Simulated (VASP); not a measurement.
# BaAs2Rh2 (I4/mmm) in VASP: further runs

One crystal, BaAs2Rh2, is run at these levels: PBE; tasks: single point.

Everything below comes from runs of VASP 6.6.1. Logs are shortened: lines on timing, memory, paths and dates and some standing lists are left out, and cuts for length are marked.

## 1. The crystal as given

It takes space group I4/mmm (No. 139, tetragonal). Conventional cell: a = 4.061 Å, b = 4.061 Å, c = 13.060 Å, α = 90.00°, β = 90.00°, γ = 90.00°. Ba (site symmetry 4/mmm) has 8 As at 3.44 Å and 8 Rh at 3.85 Å as nearest neighbours. Around As (site symmetry 4mm) lie 4 Rh at 2.45 Å. Rh (site symmetry -4m2) is surrounded by 4 As at 2.45 Å.

The cell is a database's computed one.

## 2. Single point, PBE

The input, INCAR:

```
PREC = Accurate ; ENCUT = 520
EDIFF = 1E-6 ; ISMEAR = 0
SIGMA = 0.1 ; LREAL = False
LASPH = True ; NELM = 100
ALGO = Normal ; ISIF = 2
LWAVE = False ; LCHARG = True
GGA = PE ; LELF = True
LVHAR = True ; NBANDS = 33
```

The input, KPOINTS:

```
Automatic mesh
0
Gamma
  6 6 6
```

The input, POSCAR:

```
BaAs2Rh2
1.0
   -2.0306114045      2.0306114045      6.5301503660
    2.0306114045     -2.0306114045      6.5301503660
    2.0306114045      2.0306114045     -6.5301503660
Ba As Rh
1 2 2
Direct
    0.0000000000      0.0000000000      0.0000000000
    0.3547591700      0.3547591700      0.0000000000
    0.6452408300      0.6452408300      0.0000000000
    0.7500000000      0.2500000000      0.5000000000
    0.2500000000      0.7500000000      0.5000000000
```

Potentials or basis: VASP PAW PBE potentials, release 64 (Ba_sv, As, Rh_pv).

The run is started by

```console
$ cat potpaw_PBE.64/Ba_sv/POTCAR potpaw_PBE.64/As/POTCAR potpaw_PBE.64/Rh_pv/POTCAR > POTCAR
$ mpirun -np 1 vasp_std > vasp.out
```

OUTCAR:

```text
PREC = Accurate
   ENCUT = 520
   EDIFF = 1E-6
   ISMEAR = 0
   LREAL = False
   LASPH = True
   NELM = 100
   ISIF = 2
   GGA = PE

 ion  position               nearest neighbor table
   1  0.000  0.000  0.000-   3 3.44   3 3.44   3 3.44   2 3.44   3 3.44   2 3.44   2 3.44   2 3.44
                             5 3.85   4 3.85   5 3.85   4 3.85   4 3.85   4 3.85   5 3.85   5 3.85
   2  0.355  0.355  0.000-   4 2.45   5 2.45   5 2.45   4 2.45   1 3.44   1 3.44   1 3.44   1 3.44

   3  0.645  0.645  0.000-   5 2.45   4 2.45   4 2.45   5 2.45   1 3.44   1 3.44   1 3.44   1 3.44

   4  0.750  0.250  0.500-   2 2.45   3 2.45   2 2.45   3 2.45   5 2.87   5 2.87   5 2.87   5 2.87
                             1 3.85   1 3.85   1 3.85   1 3.85
   5  0.250  0.750  0.500-   2 2.45   3 2.45   2 2.45   3 2.45   4 2.87   4 2.87   4 2.87   4 2.87
                             1 3.85   1 3.85   1 3.85   1 3.85

  LATTYP: Found a body centered tetragonal cell.
 ALAT       =     4.0612228090
 C/A-ratio  =     3.2158542750

  Lattice vectors:

 A1 = (  -2.0306114045,   2.0306114045,   6.5301503660)
 A2 = (   2.0306114045,  -2.0306114045,   6.5301503660)
 A3 = (   2.0306114045,   2.0306114045,  -6.5301503660)

Analysis of symmetry for initial positions (statically):
=====================================================================
 Subroutine PRICEL returns:
 Original cell was already a primitive cell.

 Routine SETGRP: Setting up the symmetry group for a
 body centered tetragonal supercell.

 Subroutine GETGRP returns: Found 16 space group operations
 (whereof 16 operations were pure point group operations)
 out of a pool of 16 trial point group operations.

The static configuration has the point symmetry D_4h.

Analysis of symmetry for dynamics (positions and initial velocities):
=====================================================================
 Subroutine PRICEL returns:
 Original cell was already a primitive cell.

 Routine SETGRP: Setting up the symmetry group for a
 body centered tetragonal supercell.

 Subroutine GETGRP returns: Found 16 space group operations
 (whereof 16 operations were pure point group operations)
 out of a pool of 16 trial point group operations.

The dynamic configuration has the point symmetry D_4h.

 Subroutine INISYM returns: Found 16 space group operations
 (whereof 16 operations are pure point group operations),
 and found     1 'primitive' translations

----------------------------------------------------------------------------------------

                                     Primitive cell

  volume of cell :     107.7052

  direct lattice vectors                    reciprocal lattice vectors
    -2.030611405  2.030611405  6.530150366     0.000000000  0.246231258  0.076567915
     2.030611405 -2.030611405  6.530150366     0.246231258  0.000000000  0.076567915
     2.030611405  2.030611405 -6.530150366     0.246231258  0.246231258  0.000000000

  length of vectors
     7.133696738  7.133696738  7.133696738     0.257861354  0.257861354  0.348223584

  position of ions in fractional coordinates (direct lattice)
     0.000000000  0.000000000  0.000000000
     0.354759170  0.354759170  0.000000000
     0.645240830  0.645240830  0.000000000
     0.750000000  0.250000000  0.500000000
     0.250000000  0.750000000  0.500000000

  ion indices of the primitive-cell ions
   primitive index   ion index
                 1           1
                 2           2
                 3           3
                 4           4
                 5           5

----------------------------------------------------------------------------------------

 KPOINTS: Automatic mesh

Automatic generation of k-mesh.
 Grid dimensions read from file:
 generate k-points for:    6    6    6

 Generating k-lattice:

  Cartesian coordinates                     Fractional coordinates (reciprocal lattice)
     0.000000000  0.041038543  0.012761319     0.166666667 -0.000000000  0.000000000
     0.041038543  0.000000000  0.012761319    -0.000000000  0.166666667  0.000000000
     0.041038543  0.041038543  0.000000000     0.000000000  0.000000000  0.166666667

  Length of vectors
     0.042976892  0.042976892  0.058037264

  Shift w.r.t. Gamma in fractional coordinates (k-lattice)
     0.000000000  0.000000000  0.000000000

 Subroutine IBZKPT returns following result:
 ===========================================

 Found     30 irreducible k-points:

 Following reciprocal coordinates:
            Coordinates               Weight
  0.000000  0.000000  0.000000      1.000000
  0.166667 -0.000000  0.000000      8.000000
  0.333333 -0.000000  0.000000      8.000000
  0.500000 -0.000000  0.000000      4.000000
  0.166667  0.166667  0.000000      8.000000
  0.333333  0.166667  0.000000     16.000000
[... 16 lines left out ...]
 -0.333333 -0.333333  0.166667      8.000000
 -0.166667 -0.333333  0.166667      8.000000
 [... further k-points ...]
   k-points           NKPTS =     30   k-points in BZ     NKDIM =     30   number of bands    NBANDS=     33
   number of dos      NEDOS =    301   number of ions     NIONS =      5
   total plane-waves  NPLWV = 157464
   dimension x,y,z NGX =    54 NGY =   54 NGZ =   54
   dimension x,y,z NGXF=   108 NGYF=  108 NGZF=  108
   ions per type =               1   2   2
   NGX,Y,Z   is equivalent  to a cutoff of  12.58, 12.58, 12.58 a.u.
   NGXF,Y,Z  is equivalent  to a cutoff of  25.17, 25.17, 25.17 a.u.
 SYSTEM =  unknown system
   PREC   = accura    normal or accurate (medium, high low for compatibility)
   ISTART =      0    job   : 0-new  1-cont  2-samecut
   ICHARG =      2    charge: 1-file 2-atom 10-const
   ISPIN  =      1    spin polarized calculation?
   LNONCOLLINEAR =      F non collinear calculations
   LSORBIT =      F    spin-orbit coupling
   LASPH  =      T    aspherical Exc in radial PAW
   ENCUT  =  520.0 eV  38.22 Ry    6.18 a.u.  13.26 13.26 13.26*2*pi/ulx,y,z
   NELM   =    100;   NELMIN=  2; NELMDL= -5     # of ELM steps
   EDIFF  = 0.1E-05   stopping-criterion for ELM
   LREAL  =      F    real-space projection
   EDIFFG = 0.1E-04   stopping-criterion for IOM
   NSW    =      0    number of steps for IOM
   IBRION =     -1    ionic relax: 0-MD 1-quasi-New 2-CG
   NFREE  =      0    steps in history (QN), initial steepest desc. (CG)
   ISIF   =      2    stress and relaxation
   ISYM   =      2    0-nonsym 1-usesym 2-fastsym
   POTIM  = 0.5000    time-step for ionic-motion
   TEBEG  =    0.0;   TEEND  =   0.0 temperature during run
   PSTRESS=    0.0 pullay stress
   NELECT =      50.0000    total number of electrons
   NUPDOWN=      -1.0000    fix difference up-down
   EMIN   =  10.00;   EMAX   =-10.00  energy-range for DOS
   EFERMI =   0.00;   METHOD = LEGACY
   ISMEAR =     0;   SIGMA  =   0.10  broadening in eV -4-tet -1-fermi 0-gaus
   EFERMI_NEDOS =   21; number of points for ismear=-14 and -15
   IALGO  =     38    algorithm
   IMIX   =      4    mixing-type and parameters
     AMIX     =   0.40;   BMIX     =  1.00
     AMIX_MAG =   1.60;   BMIX_MAG =  1.00
  volume/ion in A,a.u.               =      21.54       145.37
  Fermi-wavevector in a.u.,A,eV,Ry     =   1.267611  2.395437 21.862343  1.606837
  Thomas-Fermi vector in A             =   2.400749
   LORBIT       =      0    0 simple, 1 ext, 2 COOP (PROOUT), +10 PAW based schemes
   GGA     = PE    functional components
   LHFCALC =     F    Hartree Fock is set to
   AEXX    =    0.0000 exact exchange contribution
   IVDW    =     0    specifies the selected vdW correction
   LEPSILON=     F    determine dielectric tensor
   LRPA    =     F    only Hartree local field effects (RPA)
 non-spin polarized calculation
 Gauss-broadening in eV      SIGMA  =   0.10
  energy-cutoff  :      520.00
  volume of cell :      107.71
 maximum number of plane-waves:      2944
 NGX is ok and might be reduce to    54
   NGX = 27   NGY = 27   NGZ = 27

 number of electron      50.0000003 magnetization

 Free energy of the ion-electron system (eV)
  ---------------------------------------------------
  ext. energy  EPLUGINS =         0.00000000
  ---------------------------------------------------
  free energy    TOTEN  =       -29.80512851 eV

  energy without entropy =      -29.79375440  energy(sigma->0) =      -29.79944145

 E-fermi :   6.6893     XC(G=0): -10.7288

 val. band max:        6.6516492672   @ k =  -0.3333  -0.3333   0.3333
 cond. band min:       6.7122148938   @ k =   0.1667  -0.0000   0.0000
 fundamental gap:      0.0605656266
 Fermi energy:         6.6893258024

 k-point     1 :       0.0000    0.0000    0.0000
  band No.  band energies     occupation
      1     -40.3164      2.00000
      2     -40.3164      2.00000
      3     -40.1310      2.00000
      4     -40.1310      2.00000
      5     -40.1031      2.00000
      6     -40.0575      2.00000
[... 25 lines left out ...]
     32      11.3292      0.00000
     33      11.6192      0.00000

 k-point     2 :       0.1667   -0.0000    0.0000
  band No.  band energies     occupation
      1     -40.3053      2.00000
      2     -40.3041      2.00000
      3     -40.1448      2.00000
      4     -40.1436      2.00000
      5     -40.0999      2.00000
      6     -40.0604      2.00000
[... 25 lines left out ...]
     32      10.9743      0.00000
     33      11.5103      0.00000
[... 754 lines left out ...]
     32      11.0185      0.00000
     33      11.7331      0.00000

 k-point    24 :      -0.1667   -0.3333    0.1667
  band No.  band energies     occupation
      1     -40.3053      2.00000
      2     -40.3041      2.00000
      3     -40.1448      2.00000
      4     -40.1436      2.00000
      5     -40.0999      2.00000
      6     -40.0604      2.00000
[... 25 lines left out ...]
     32      11.0396      0.00000
     33      11.0969      0.00000

 [... further k-points ...]

------------------------ aborting loop because EDIFF is reached ----------------------------------------

  FORCE on cell =-STRESS in cart. coord.  units (eV):
  Direction    XX          YY          ZZ          XY          YZ          ZX
  --------------------------------------------------------------------------------------
  -------------------------------------------------------------------------------------
  Total        1.4713764      1.4713764      1.0792305      0.0000000     -0.0000000      0.0000000
  in kB       21.8875710     21.8875710     16.0541738      0.0000000     -0.0000000      0.0000000
  external PRESSURE =      19.9431053 kB  Pullay stress =       0.0000000 kB

 VOLUME and BASIS-vectors are now :
 -----------------------------------------------------------------------------
  energy-cutoff  :      520.00
  volume of cell :      107.71
      direct lattice vectors                 reciprocal lattice vectors
    -2.030611405  2.030611405  6.530150366     0.000000000  0.246231258  0.076567915
     2.030611405 -2.030611405  6.530150366     0.246231258  0.000000000  0.076567915
     2.030611405  2.030611405 -6.530150366     0.246231258  0.246231258  0.000000000

 POSITION                                       TOTAL-FORCE (eV/Angst)
 -----------------------------------------------------------------------------------
      0.00000      0.00000      0.00000        -0.000000     -0.000000     -0.000000
      0.00000      0.00000      4.63326        -0.000000     -0.000000      0.383288
      0.00000      0.00000      8.42704         0.000000      0.000000     -0.383288
      0.00000      2.03061      3.26508        -0.000000     -0.000000     -0.000000
      2.03061      0.00000      3.26508        -0.000000     -0.000000      0.000000
 -----------------------------------------------------------------------------------
    total drift:                               -0.000000      0.000000      0.000000

  FREE ENERGIE OF THE ION-ELECTRON SYSTEM (eV)
  ---------------------------------------------------
  free  energy   TOTEN  =       -29.8051285068 eV

  energy  without entropy=      -29.7937543977  energy(sigma->0) =      -29.79944145
```

Run time: 6.5 min. Hardware: 1 thread of AMD EPYC 7R43 (Zen 3), shared host; peak memory 0.39 GiB.

Results:

| Property | Result |
| --- | --- |
| Free energy | -29.8051 eV |
| Pressure | 2.0 GPa |
| Largest force | 0.383 eV/Å |
| Band gap on the k mesh | none (metal or under the smearing width) |

Forces in eV/Å, atoms in the order of the input:
```
Ba   0.000  0.000  0.000
As   0.000  0.000  0.383
As   0.000  0.000 -0.383
Rh   0.000  0.000  0.000
Rh   0.000  0.000  0.000
```

Caveat: the k mesh is coarse (spacing up to 0.36 Å⁻¹), so the values aren't converged.

## 3. Single point, PBE, collinear spin, twin_end start

The input, INCAR:

```
ALGO = Fast ; EDIFF = 1E-6
ENCUT = 520 ; GGA = PE
ISIF = 2 ; ISMEAR = -1
ISPIN = 2 ; LASPH = True
LCHARG = False ; LMAXMIX = 4
LORBIT = 11 ; LREAL = False
LWAVE = False ; MAGMOM = 0.09 0 0 0.02 0.02
NBANDS = 37 ; NELM = 150
PREC = Accurate ; SIGMA = 0.025851999786435532
```

The input, KPOINTS:

```
k-points
0
Gamma
  2 2 2
```

POSCAR is that of step 2.

Potentials or basis: VASP PAW PBE potentials, release 64 (Ba_sv, As, Rh_pv).

The run is started by

```console
$ cat potpaw_PBE.64/Ba_sv/POTCAR potpaw_PBE.64/As/POTCAR potpaw_PBE.64/Rh_pv/POTCAR > POTCAR
$ mpirun -np 1 vasp_std > vasp.out
```

It took 3.3 min on 1 thread of AMD EPYC 7R43 (Zen 3), shared host; peak memory 0.47 GiB.

Results (log left out):

```yaml
Free_energy: -30.0972 eV
Pressure: 1.2 GPa
Largest_force: 0.830 eV/Å
Band_gap_on_the_k_mesh: none (metal or under the smearing width)
Net_moment: 0.33 μB per cell
Site_moments: Ba +0.09; As +0.00; Rh +0.03 μB
Valence_electrons_inside_the_program's_atomic_spheres: Ba 7.96; As 2.81; Rh 13.87
```

Forces in eV/Å, atoms in the order of the input:
```
Ba   0.000  0.000  0.000
As   0.000  0.000 -0.830
As   0.000  0.000  0.830
Rh   0.000  0.000  0.000
Rh   0.000  0.000  0.000
```

Stress tensor (GPa, compression positive):
```
 2.78  0.00  0.00
 0.00  2.78  0.00
 0.00  0.00 -1.84
```

Levels at points of the mesh, in eV from the Fermi level:
Spin up:
| k point | band 22 | band 23 | band 24 | band 25 | band 26 | band 27 | band 28 | band 29 | band 30 | band 31 |
| --- | --- | --- | --- | --- | --- | --- | --- | --- | --- | --- |
| (0.00, 0.00, 0.00) | -1.25 | -0.95 | -0.95 | -0.22 | -0.08 | 1.77 | 1.92 | 2.14 | 2.14 | 3.39 |
| (0.50, 0.00, 0.00) | -2.71 | -2.42 | -2.25 | 0.02 | 0.39 | 0.72 | 1.61 | 2.15 | 2.62 | 3.40 |
| (0.50, 0.50, 0.00) | -1.99 | -1.92 | -1.82 | -1.82 | -1.37 | 0.16 | 0.35 | 3.12 | 3.89 | 4.58 |
| (0.50, 0.50, 0.50) | -1.25 | -0.90 | -0.61 | -0.61 | -0.08 | 0.44 | 1.86 | 1.86 | 3.27 | 4.23 |
Spin down:
| k point | band 21 | band 22 | band 23 | band 24 | band 25 | band 26 | band 27 | band 28 | band 29 | band 30 |
| --- | --- | --- | --- | --- | --- | --- | --- | --- | --- | --- |
| (0.00, 0.00, 0.00) | -2.26 | -1.23 | -0.94 | -0.94 | -0.04 | 0.25 | 1.89 | 1.94 | 2.17 | 2.17 |
| (0.50, 0.00, 0.00) | -2.70 | -2.69 | -2.39 | -2.20 | 0.26 | 0.44 | 0.75 | 1.63 | 2.29 | 2.71 |
| (0.50, 0.50, 0.00) | -3.08 | -1.95 | -1.90 | -1.81 | -1.81 | -1.33 | 0.19 | 0.39 | 3.16 | 3.98 |
| (0.50, 0.50, 0.50) | -1.23 | -1.23 | -0.87 | -0.60 | -0.60 | -0.04 | 0.88 | 1.88 | 1.88 | 3.34 |

Caveat: the k mesh is coarse (spacing up to 1.09 Å⁻¹), so the values aren't converged. The run has no spin-orbit coupling, so splittings on Ba are missing.

## 4. Single point, PBE

The input, INCAR:

```
ALGO     = Normal         # electronic algorithm
EDIFF    = 1E-6           # SCF threshold, eV
ENCUT    = 520            # plane-wave cutoff, eV
GGA      = PE             # functional
ISIF     = 2              # what is computed and relaxed
ISMEAR   = 0              # smearing method
ISYM     = 0            
LASPH    = True           # aspherical terms in the spheres
LCHARG   = False          # write CHGCAR
LREAL    = False          # projectors in reciprocal space
LWAVE    = False          # write WAVECAR
NBANDS   = 33             # bands
NELM     = 100            # most SCF steps
PREC     = Accurate       # precision mode
SIGMA    = 0.1            # smearing width, eV
```

The input, KPOINTS:

```
k-points
0
Gamma
  3 1 2
```

POSCAR is that of step 3.

The run is started by

```console
$ cat potpaw_PBE.64/Ba_sv/POTCAR potpaw_PBE.64/As/POTCAR potpaw_PBE.64/Rh_pv/POTCAR > POTCAR
$ mpirun -np 1 vasp_std > vasp.out
```

Wall time 78 s (1 thread of AMD EPYC 7R43 (Zen 3), shared host); peak memory 0.32 GiB.

It converged, with:

```yaml
Free_energy: -30.1347 eV
Pressure: 0.8 GPa
Largest_force: 0.522 eV/Å
Band_gap_on_the_k_mesh: none (metal or under the smearing width)
```

Forces on the atoms (eV/Å):
```
Ba   0.000  0.000  0.000
As  -0.273 -0.042 -0.060
As   0.272  0.042  0.060
Rh   0.216 -0.035 -0.474
Rh  -0.216  0.035  0.474
```

Stress tensor (GPa, compression positive):
```
 0.39 -1.01 -0.36
-1.01  3.88  0.39
-0.36  0.39 -1.80
```

Levels at points of the mesh, in eV from the Fermi level:
| k point | band 22 | band 23 | band 24 | band 25 | band 26 | band 27 | band 28 | band 29 |
| --- | --- | --- | --- | --- | --- | --- | --- | --- |
| (0.00, 0.00, 0.00) | -1.16 | -0.77 | -0.76 | 0.00 | 0.32 | 2.02 | 2.10 | 2.33 |
| (0.00, 0.00, 0.50) | -1.84 | -1.78 | -1.67 | -1.62 | -1.18 | 0.30 | 0.51 | 3.36 |

Caveat: the k mesh is coarse (spacing up to 1.62 Å⁻¹), so the values aren't converged. The run has no spin-orbit coupling, so splittings on Ba are missing.

## 5. The runs side by side

| spin | k mesh | smearing | gap on the mesh (eV) | pressure (GPa) | largest force (eV/Å) |
| --- | --- | --- | --- | --- | --- |
| off | 6 × 6 × 6 | gaussian 0.1 eV | none | 2.0 | 0.38 |
| collinear, twin_end start | 2 × 2 × 2 | fermi-dirac 0.025852 eV | none | 1.2 | 0.83 |
| off | 3 × 1 × 2 | gaussian 0.1 eV | none | 0.8 | 0.52 |

Alike in all rows: task single point; level PBE; potentials or basis VASP PAW PBE potentials, release 64 (Ba_sv, As, Rh_pv); cell as given; cutoff (eV) 520; the mesh is coarse, so values aren't converged.

Caveats: all runs use coarse meshes.

Absolute energies hang on the potentials; compare differences alone.
